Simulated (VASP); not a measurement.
# A VASP study of EuS (PBEsol + U): structure first, properties next, part 3 of 3

Aim: relax EuS with PBEsol + U, compute its properties on that cell and hold them against experiment. Left out of this account: 1 further run (relaxation: a spoilt try). The start is a cell from a database of measured crystal structures.

VASP 6.6.1, plane waves and PAW; the level of theory is named at each step.

Still holding for the runs below: The magnetic order is the lowest of the few collinear ones that converged above; longer or canted patterns were not tried.

So far. Step 17 (Volume scan with PBEsol + U, volume scale 1.06): The pressure falls from -2.12 to -2.91 GPa. The parabola predicted -2.97 GPa, -0.06 GPa off.

The database entry behind the starting cell differs from later determinations by our own check (0.1 to 0.3 % short, probably kX units), so it need not match the best structure at ambient conditions.

## Step 18: The series together

Times are for 4 MPI ranks of Intel Xeon 6975P-C (Granite Rapids), shared host. Results by setting:

| no. | volume scale | energy above the lowest point (meV/atom) | pressure (GPa) | time | memory (GiB) |
| --- | --- | --- | --- | --- | --- |
| 1 | 0.94 | 17.63 | 3.528 | 12 s | 0.74 |
| 2 | 0.96 | 7.73 | 2.205 | 11 s | 0.75 |
| 3 | 0.98 | 2.02 | 0.9320 | 15 s | 0.8 |
| 4 | 1 | 0 | -0.1351 | 14 s | 0.76 |
| 5 | 1.02 | 1.6 | -1.205 | 13 s | 0.8 |
| 6 | 1.04 | 6.2 | -2.121 | 14 s | 0.8 |
| 7 | 1.06 | 13.53 | -2.911 | 16 s | 0.82 |

## Step 19: Fit for PBEsol + U

This step: Birch-Murnaghan fit, PBEsol, DFT+U (Eu f 7 eV); plane waves and PAW (VASP 6.6.1).

This step runs nothing: it gathers the runs above.

This step gave:

```yaml
pressure_derivative_of_the_bulk_modulus: 4.157
r_m_s_error_of_the_fit: 3.43e-5 eV/atom
minimum_inside_the_sampled_range: yes
bulk_modulus: 53.23 GPa
equilibrium_volume_of_the_fit: 25.67 Å³/atom
```

The energy above the fitted minimum by volume:

| volume (Å³/atom) | energy above the fitted minimum (eV/atom) |
| --- | --- |
| 24.11 | 0.0176 |
| 24.62 | 0.00767 |
| 25.13 | 0.00195 |
| 25.65 | -6.8e-5 |
| 26.16 | 0.00153 |
| 26.67 | 0.00613 |
| 27.19 | 0.0135 |

The fitted volume lies +0.09 % from the relaxed one.

## Step 20: Independent-particle dielectric function (PBEsol + U)

This step: PBEsol, DFT+U (Eu f 7 eV), spin-polarised from a ferromagnetic start; plane waves and PAW (Eu, S) (VASP 6.6.1).

LOPTICS sums transitions from filled to empty bands. The mesh is finer than in the run before. NBANDS is raised for it.

The input, INCAR:

```
SYSTEM = EuS
PREC = Accurate
ENCUT = 450
EDIFF = 1E-06
NELM = 150
ISMEAR = 0
SIGMA = 0.05
LREAL = .FALSE.
ALGO = Normal
GGA = PS
NBANDS = 27
ISPIN = 2
MAGMOM = 6.739 -0.065
LDAU = .TRUE.
LDAUTYPE = 2
LDAUL = 3 -1
LDAUU = 7 0
LDAUJ = 0 0
LDAUPRINT = 1
LASPH = .TRUE.
LMAXMIX = 6
AMIX = 0.2
BMIX = 1E-04
AMIX_MAG = 0.8
BMIX_MAG = 1E-04
LORBIT = 11
LWAVE = .FALSE.
LCHARG = .FALSE.
KPAR = 4
LOPTICS = .TRUE.
NEDOS = 1500
CSHIFT = 0.1
```

The input, POSCAR:

```
EuS
1.0
    0.0000000000      2.9490004478      2.9490004478
    2.9490004478      0.0000000000      2.9490004478
    2.9490004478      2.9490004478      0.0000000000
Eu S
1 1
Direct
    0.0000000000      0.0000000000      0.0000000000
    0.5000000000      0.5000000000      0.5000000000
```

The input, KPOINTS:

```
Automatic mesh
0
Gamma
10 10 10
0 0 0
```

Potentials, in the order of the species: Eu and S (PBE family, release 64).

On the command line:

```console
$ mpirun -np 4 vasp_std
```

It took 29 s on 4 MPI ranks of Intel Xeon 6975P-C (Granite Rapids), shared host; peak memory 1.5 GiB; 96 s of CPU time.

With so small a gap the low-energy part of the spectrum hangs on the few k-points near the gap and is not converged. These are independent-particle spectra without excitons or local fields, and fine structure depends on the mesh and on CSHIFT.

Numbers from this step:

- SCF cycles: 17
- bands: 27
- irreducible k-points: 47
- free energy (TOTEN): -19.59 eV
- Fermi energy: 3.336 eV
- pressure: -0.2662 GPa
- conduction bottom at k: 0.5, 0.5, 0
- least direct gap at k: 0.5, 0.5, 0
- gap on the k-mesh: 0.3736 eV
- least direct gap on the k-mesh: 0.7045 eV

Imaginary dielectric function, xx against photon energy; read off at these points:

| photon energy (eV) | imaginary dielectric function, xx |
| --- | --- |
| 0.00 | 0 |
| 0.50 | 0.484 |
| 0.84 | 2.18 |
| 1.00 | 1.51 |
| 1.21 | 2.77 |
| 1.50 | 2.21 |
| 2.00 | 2.08 |
| 2.50 | 2.84 |
| 3.00 | 3.62 |
| 3.50 | 3.74 |
| 4.00 | 3.97 |
| 4.50 | 5.20 |
| 5.00 | 4.97 |
| 5.50 | 6.12 |
| 5.59 | 6.36 |
| 6.00 | 6.43 |
| 6.38 | 7.33 |
| 6.50 | 7.06 |
| 7.00 | 6.81 |
| 7.50 | 6.63 |
| 8.00 | 6.24 |
| 8.50 | 4.81 |
| 9.00 | 3.87 |
| 9.50 | 2.93 |
| 10.00 | 2.36 |
| 10.50 | 1.08 |
| 11.00 | 1.28 |
| 11.50 | 1.42 |
| 12.00 | 1.40 |
| 12.50 | 1.19 |
| 13.00 | 0.932 |
| 13.50 | 0.776 |
| 14.00 | 1.06 |
| 14.50 | 0.841 |
| 15.00 | 0.975 |
| 15.50 | 0.910 |
| 16.00 | 0.931 |
| 16.50 | 0.737 |
| 17.00 | 0.576 |
| 17.50 | 0.575 |
| 18.00 | 0.518 |
| 18.50 | 0.517 |
| 19.00 | 0.571 |
| 19.50 | 0.633 |
| 20.00 | 0.831 |
| 20.50 | 0.916 |
| 21.00 | 1.25 |
| 21.50 | 1.34 |
| 22.00 | 1.59 |
| 22.50 | 1.68 |
| 23.00 | 1.96 |
| 23.34 | 2.00 |
| 23.50 | 1.92 |
| 24.00 | 1.31 |
| 24.50 | 1.18 |

The real dielectric function, xx by photon energy:

| photon energy (eV) | real dielectric function, xx |
| --- | --- |
| 0 | 8.00 |
| 1 | 7.69 |
| 2 | 6.82 |
| 3 | 7.21 |
| 4 | 6.37 |
| 5 | 5.30 |
| 6 | 4.24 |
| 7 | 1.64 |
| 8 | -0.602 |
| 9 | -1.83 |
| 10 | -1.68 |
| 11 | -0.419 |
| 12 | -0.172 |
| 13 | -0.0733 |
| 14 | 0.374 |
| 15 | 0.430 |
| 16 | 0.446 |
| 17 | 0.524 |
| 18 | 0.785 |
| 19 | 1.11 |
| 20 | 1.22 |
| 21 | 1.27 |
| 22 | 1.06 |
| 23 | 0.587 |
| 24 | -0.226 |

## Step 21: Summary of results

* relaxed volume: 25.65 Å³/atom
* relaxed conventional cell a, b, c: 5.898, 5.898, 5.898 Å
* space group after relaxing, within 0.02 Å: Fm-3m (No. 225)
* moment of the cell (10×10×10 mesh): 7 μB
* largest site moment (10×10×10 mesh): 6.74 μB on Eu1
* band gap: 0.373 eV, indirect (least direct gap of that run 0.704 eV)
* gap among the points of the DOS mesh alone, an upper bound: 0.373 eV
* bulk modulus from the fit: 53.2 GPa
* volume from the fit: 25.7 Å³/atom
* strongest peak of ε2, mean over directions: 6.38 eV

What this shows: With PBEsol + U, EuS relaxes to 25.65 Å³/atom in space group Fm-3m, has an indirect gap of 0.373 eV, keeps moments of up to 6.74 μB (10×10×10 mesh) and has a bulk modulus of 53.2 GPa. Against the listed cell the volume lies -2.9 %. Band structure (PBEsol + U), spin up: The path shows an indirect gap of 0.37 eV (valence top at Γ, conduction bottom at X). The least direct gap is 0.70 eV. Band structure (PBEsol + U), spin down: The path shows an indirect gap of 2.21 eV (valence top at Γ, conduction bottom at X). The least direct gap is 2.58 eV. Spin-orbit coupling is left out, and with elements this heavy it would split and shift bands near the edges, and it can change the kind of a small gap. Only a few collinear orders were tried, on the cell as listed. No search among competing phases was made, and a listed structure need not be the one stable at ambient conditions. All values are for a static lattice at zero temperature.

Computed beside measured:

| quantity | measured | PBEsol, DFT+U | Birch-Murnaghan fit, PBEsol, DFT+U |
| --- | --- | --- | --- |
| lattice constant a (Å) | 5.9691 | 5.898 (-1.2 %) | - |
| bulk modulus (GPa) | 61.5 | - | 53 (-13.4 %) |

Measured values from pmc:9457925 (2022) and pmc:8786971 (2022).

**Verdict.** The lattice constant a is off by -1.2 %. The bulk modulus is off by -13.4 %. The order used is the lowest of the few tried and need not be that of the sample, so the match is not graded. Zero-point motion and thermal expansion are not in the computed lattice constants and bulk modulus.

[Lines on the potential files, build, host, timing and source positions are cut from VASP's logs without a mark.]

[Logs are printed without paths, hosts, clocks, repeated set-up lines and the standing remarks that a program may print on its own settings, such as how far it seeks lower states.]

[Hosts, paths, dates, database ids (printed as entryN), source tags and the programs' standing remarks are cut or masked in the printed files.]

[A measured line is paired with the nearest computed mode of its activity, which favours agreement.]

[In band tables of VASP the shares of atoms and orbitals are scaled to a sum of 1 inside the atoms' spheres.]
